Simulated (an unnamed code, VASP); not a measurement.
# Cross-check of Ni3N between VASP and the unnamed code, part 2 of 2

One calculation is typed for both programs; each brings its own data sets. How far apart do they land? The two relaxations start from unlike cells of this crystal (the structure described is the unnamed code's start), so only their ends are compared.

VASP 6.6.1 and the unnamed code.

So far: The structure; VASP: relaxation of cell and atoms, BLYP.

### Step 3. The unnamed code: relaxation of cell and atoms, BLYP

Level of this step: the unnamed code beside VASP: Kohn-Sham DFT, plane waves, BLYP (unnamed code).

The unnamed code runs on its default PAW (the set named soft_2) files.

Its own start cell and the same functional (in two slightly different forms), mesh and smearing now go to the unnamed code.

The input, input.yaml:

```yaml
crystal:
  lattice:
    - [4.5797245533, 0.0, 0.0]
    - [-2.2898622767, 3.9661578055, 0.0]
    - [0.0, 0.0, 4.22891415]
  atoms:
    - { symbol: Ni, position: [0.0, 0.6722354, 0.5] }
    - { symbol: Ni, position: [0.0, 0.3277646, 0.0] }
    - { symbol: Ni, position: [0.6722354, 0.6722354, 0.0] }
    - { symbol: Ni, position: [0.6722354, 0.0, 0.5] }
    - { symbol: Ni, position: [0.3277646, 0.3277646, 0.5] }
    - { symbol: Ni, position: [0.3277646, 0.0, 0.0] }
    - { symbol: "N", position: [0.66666667, 0.33333333, 0.75] }
    - { symbol: "N", position: [0.33333333, 0.66666667, 0.25] }
kpoints:
  mp_grid: { grid: [9, 9, 8] }
hamiltonian:
  xc: blyp
scf:
  occupations: { method: gaussian, width: 0.1 }
output:
  forces: true
  stress: true
  eigenvalues: true
basis:
  ecutwfc: 420.0
relax:
  adjacent_minimum: "off"
  f_tol: 0.005
  max_steps: 60
  cell: { stress_tol: 0.03 }
```

Run with:

```sh
$ dft run input.yaml --threads 4 --pin off --max-ram 16384MiB --backend cpu --events-out ev --progress --plain --runs-dir out
```

Numbers of over 12 decimals in the logs are rounded to 6 here.

Log:

```text
Engine: dft, aarch64-unknown-linux-gnu
Pseudopotentials: kind: paw
Pseudopotential: Ni, paw, valence charge 18, recommended cutoff 420 eV (normal), Ni.paw
Pseudopotential: N, paw, valence charge 5, recommended cutoff 420 eV (normal), N.paw
Functional definition: BLYP
  parameter beta = 0.0042
  parameter a = 0.04918
  parameter b = 0.132
  parameter c = 0.2533
  parameter d = 0.349
  exchange = b88_x(beta = beta)
  correlation = lyp_c(a = a, b = b, c = c, d = d)
Crystal: 8 atoms, lattice volume = 76.814 Å³
Basis set: ecut = 420 eV, 1521 PW (Γ), exchange–correlation on 64×64×60 points (8 copies of the dense FFT grid, shifted against one another)
Bands: 71, of which v1, the nominal top of the filled ones, is band 59 counted from 1 (58 counted from 0)
Symmetry: 12 space group operations
Space group: P6322 (ITA 182), of the structure as read, at distance tolerance 4.3e-5 Å
k-points: 60 of 648 (time reversal used)
Non-local potential: Ni, projectors of the file, l = 0: 3, l = 1: 2, l = 2: 3, l = 3: 1
Non-local potential: N, projectors of the file, l = 0: 2, l = 1: 2, l = 2: 1
PAW form: soft (Blöchl's): semilocal exchange-correlation on the pseudo side does not see the compensation charge
PAW frozen core: Ni, regenerated for the run's functional, and the local potential with it (the file was generated under x = pbe(κ = 0.804, μ = 0.219515), c = pbe(β = 0.066725))
PAW frozen core: N, regenerated for the run's functional, and the local potential with it (the file was generated under x = pbe(κ = 0.804, μ = 0.219515), c = pbe(β = 0.066725))
PAW one-centre angular grid: Ni, 590 points (default); XC on 64 Gauss nodes
PAW one-centre angular grid: N, 110 points (default); XC on 64 Gauss nodes
Initial density: superposition of atomic densities (neutral atoms: chi_scale 0, normalization atom), corrected by the library's trained network
Initial wavefunctions: pseudopotential atomic-orbital guess
Functional: x = b88, c = lyp
SCF iter   1: F=—  HF=-35859.691976 eV  |F-HF|=—  |Δ(HF+E_count)|=         —  Δρ=2.83e-2  dr2=3.52e-1  ethr=1.77e-3  ⟨swp⟩=5.2  Hψ=12613  notcnv=0  defer=113
preconditioner: auto → Kerker (q_TF=auto, 2.931 Å⁻¹)  [metal: Δε(μ)=0.001 eV  Ē_g=8.510 eV  σ=0.100 eV  W_gap=0.01  n_scr=26 (ndim 8)  ℏωp=35.4 eV  f_vac=0.000  D(μ)=4.34/eV (n_scr^D=46)]
SCF iter   2: F=—  HF=-35859.623395 eV  |F-HF|=—  |Δ(HF+E_count)|=   6.86e-2  Δρ=1.03e-2  dr2=5.28e-2  ethr=2.99e-4  ⟨swp⟩=2.5  Hψ=7596  notcnv=0  defer=280
SCF iter   3: F=—  HF=-35859.610965 eV  |F-HF|=—  |Δ(HF+E_count)|=   1.24e-2  Δρ=3.94e-3  dr2=1.05e-2  ethr=4.47e-5  ⟨swp⟩=2.0  Hψ=4796  notcnv=0  defer=280
SCF iter   4: F=—  HF=-35859.610203 eV  |F-HF|=—  |Δ(HF+E_count)|=   7.61e-4  Δρ=1.18e-3  dr2=5.84e-4  ethr=8.92e-6  ⟨swp⟩=2.0  Hψ=5661  notcnv=0  defer=280
SCF iter   5: F=—  HF=-35859.610656 eV  |F-HF|=—  |Δ(HF+E_count)|=   4.53e-4  Δρ=3.18e-4  dr2=4.91e-5  ethr=4.95e-7  ⟨swp⟩=2.0  Hψ=7143  notcnv=0  defer=280
SCF iter   6: F=—  HF=-35859.610673 eV  |F-HF|=—  |Δ(HF+E_count)|=   1.70e-5  Δρ=8.07e-5  dr2=4.74e-6  ethr=4.16e-8  ⟨swp⟩=2.0  Hψ=5117  notcnv=0  defer=280
SCF iter   7: F=—  HF=-35859.610676 eV  |F-HF|=—  |Δ(HF+E_count)|=   2.30e-6  Δρ=3.06e-5  dr2=6.91e-7  ethr=4.02e-9  ⟨swp⟩=2.1  Hψ=5639  notcnv=0  defer=280
SCF iter   8: F=-35859.610676 eV  HF=-35859.610676 eV  |F-HF|=4.07e-9  |Δ(HF+E_count)|=   2.24e-7  Δρ=9.96e-6  dr2=6.50e-8  ethr=8.47e-11  ⟨swp⟩=9.3  Hψ=20607  notcnv=0
SCF 1 converged in 8 iterations: F = -35859.610676 eV  dr2 = 6.50e-8
  greatest PAW one-centre occupation: 1.001 electrons in one spin orbital (limit 2), on the Ni atom at site 5 (counted from 0), in its partial waves of l = 1
relax step   1: F+E_penalty+E_count = -35859.61067594 eV  Δ(F+E_penalty+E_count) = +0.000e0 eV  max|allowed force component| = 1.680e-1 eV/Å  Δτ_max = 0.0000 Å  P = +17.935 GPa  Ω = 76.814 Å³  (8 SCF iters, dr2 threshold 1.00e-7 eV, accepted)
[...]
relax step   7: F+E_penalty+E_count = -35859.94167063 eV  Δ(F+E_penalty+E_count) = +1.885e-4 eV  max|allowed force component| = 3.138e-3 eV/Å  Δτ_max = 0.0015 Å  P = +0.026 GPa  Ω = 83.410 Å³  energy of the carried Pulay correction = -4.071e-4 eV  (6 SCF iters, dr2 threshold 4.14e-7 eV, accepted)
[...]
relax step   8: F+E_penalty+E_count = -35859.94209689 eV  Δ(F+E_penalty+E_count) = -4.263e-4 eV  max|allowed force component| = 3.166e-3 eV/Å  Δτ_max = 0.0000 Å  P = +0.027 GPa  Ω = 83.410 Å³  stress off target by 2.80e-2 GPa  SCF on the basis re-selected at this cell (its energy is not comparable with the rows above)  (6 SCF iters)
basis re-selected at this cell: Δ(F+E_penalty+E_count) = -4.263e-4 eV, ΔP = +0.001 GPa vs the last step (what re-selecting the basis moved, of the pressure what is left beyond the Pulay correction that the steps carried, after the strain that the cell walked since its last selection, with what the two solves' SCF thresholds leave and, on support functions, any second-order correction that the steps lacked; it is no m [...]
SCF converged after 6 iterations
Free energy (F): -35859.942097 eV
Harris-Foulkes:  -35859.942097 eV  (|F-HF|=7.28e-12)
Internal energy: -35859.917512 eV  (E = F + TS)
E sigma→0 (E₀):  -35859.929804 eV
Entropy (-TS):   -0.024585 eV (-3.073 meV/atom)
Fermi energy:    16.304591 eV
--- Per-component energies (eV) ---
  E_band       = -1838.194146
  E_kinetic    = 1957.440495
  E_local      = -22569.384505  (includes V_loc(G=0)·N_el)
  E_nonlocal   = 3905.442157
  E_hartree    = 9436.907471
  E_xc         = -612.749704
  E_vxc        = -786.342983  (∫ρ·V_xc dr)
  E_paw        = -10122.777660  (= ΣΔE_a)
  E_vpaw       = -3219.167507  (= ΣTr[D̂ρ^β])
  E_aug_tail   = 0.002897  (compensation charges beyond the density's cutoff)
  E_ewald      = -17854.826374
  E_core_change = 0.027711  (= ΣΔE_core)
  E_smearing   = -0.024585  (= −TS)
  E_closure    = 0.000000  (closes the sum)
  Σ components = -35859.942097   (vs F -35859.942097, Δ=0.00e0)
--- Forces (eV/Å), atoms counted from 1 ---
  atom   1  Ni    -0.00158315     0.00274209    -0.00000000
  atom   2  Ni     0.00158315    -0.00274209    -0.00000000
  atom   3  Ni     0.00158315     0.00274209     0.00000000
  atom   4  Ni     0.00316629     0.00000000    -0.00000000
  atom   5  Ni    -0.00158315    -0.00274209    -0.00000000
  atom   6  Ni    -0.00316629    -0.00000000     0.00000000
  atom   7  N      0.00000000    -0.00000000    -0.00000000
  atom   8  N      0.00000000     0.00000000    -0.00000000
  max |Σ_I F_I| component: 4.67e-17 eV/Å
--- Stress (GPa, compression-positive) ---
        0.026091       0.000000       0.000000
        0.000000       0.026091      -0.000000
        0.000000      -0.000000       0.027994
  P = ⅓ Tr σ = 0.0267 GPa (0.267 kbar)
--- Band table (eV; the first three rows and the last of 60) ---
  k-point 0: bands = [... 55 lower, 15.6917, 16.1732, 16.1732, 16.7125, 17.0046, 17.0046, 17.0256, 17.3619, ... 8 higher]
  k-point 1: bands = [... 55 lower, 15.6077, 16.0658, 16.2893, 16.6942, 16.7559, 16.8070, 17.2933, 17.3488, ... 8 higher]
  k-point 2: bands = [... 55 lower, 15.5475, 15.9549, 16.3594, 16.4874, 16.5584, 16.9269, 17.4194, 17.5316, ... 8 higher]
  k-point 59: bands = [... 55 lower, 15.5784, 15.7458, 15.7458, 15.8765, 15.8765, 17.3840, 17.3840, 18.8779, ... 8 higher]
--- Relaxed structure (6 steps of the walk, 6 accepted, 2 SCFs on fresh bases) ---
  F+E_penalty+E_count = -35859.94209689 eV   max|allowed force component| = 3.166e-3 eV/Å   (the final SCF, on the basis selected at the relaxed cell)
  cell:  # Å, volume = 83.4100 Å³
    - [4.702298, 2.964018104086522e-11, 0]
    - [-2.351149, 4.072309, 0]
    - [0, 0, 4.355791]
  atoms:
    - { symbol: Ni, position: [-2.220446049250313e-16, 0.668035, 0.5] }
    - { symbol: Ni, position: [-2.7755575615628914e-17, 0.331965, 0.0] }
    - { symbol: Ni, position: [0.668035, 0.668035, 0] }
    - { symbol: Ni, position: [0.668035, -3.137944647337231e-19, 0.5] }
    - { symbol: Ni, position: [0.331965, 0.331965, 0.5] }
    - { symbol: Ni, position: [0.331965, 4.655152452558739e-19, 0] }
    - { symbol: N, position: [0.666667, 0.333333, 0.750000] }
    - { symbol: N, position: [0.333333, 0.666667, 0.25] }
```

The job ended after 96 s (4 threads of Arm Neoverse V1, shared host; peak memory 0.6 GiB).

### Step 4. Comparison

Known differences besides the potentials themselves: the data sets hold 118 valence electrons in the unnamed code (on its default PAW (the set named soft_2) files) and 70 in VASP; the cutoff is 420 eV in the unnamed code and 600 eV in VASP; the unnamed code makes its cores anew for this functional, VASP keeps those of its PBE data sets; VASP's log shows a relativistic correction to its local exchange, the unnamed code's none; the unnamed code adds a Pulay correction to the stress that steers its cell, VASP none. Total energies have different zeros and are not compared.

The two programs side by side:

| quantity | unnamed code | VASP | difference |
| --- | --- | --- | --- |
| volume (Å³) | 83.41 | 83.63 | -0.26 % |
| edge a after relaxation, in the typed setting (Å) | 4.702 | 4.707 | -0.11 % |
| edge c after relaxation, in the typed setting (Å) | 4.356 | 4.358 | -0.05 % |

### Step 5. Results

* difference in volume (relaxation of cell and atoms, BLYP): -0.26 %

The difference in volume is -0.26 % (relaxation of cell and atoms, BLYP), within the 1.2 % picked in this series as the mark of a large difference, as far as the stopping tolerances let one tell. The data sets hold unlike numbers of valence electrons (118 in the unnamed code and 70 in VASP), so part of the differences may come from the potentials. 2 further pairs of this series are not shown here. How closely two codes agree says nothing of how well the functional describes the real material.

[Lines on the potential files, build, host, timing and source positions are cut from VASP's logs without a mark.]

[Logs are printed without paths, hosts, clocks, repeated set-up lines and the standing remarks that a program may print on its own settings, such as how far it seeks lower states.]

[Hosts, paths, dates, database ids (printed as entryN), source tags and the programs' standing remarks are cut or masked in the printed files.]

[VASP runs that did not converge can be left out without a line of their own.]
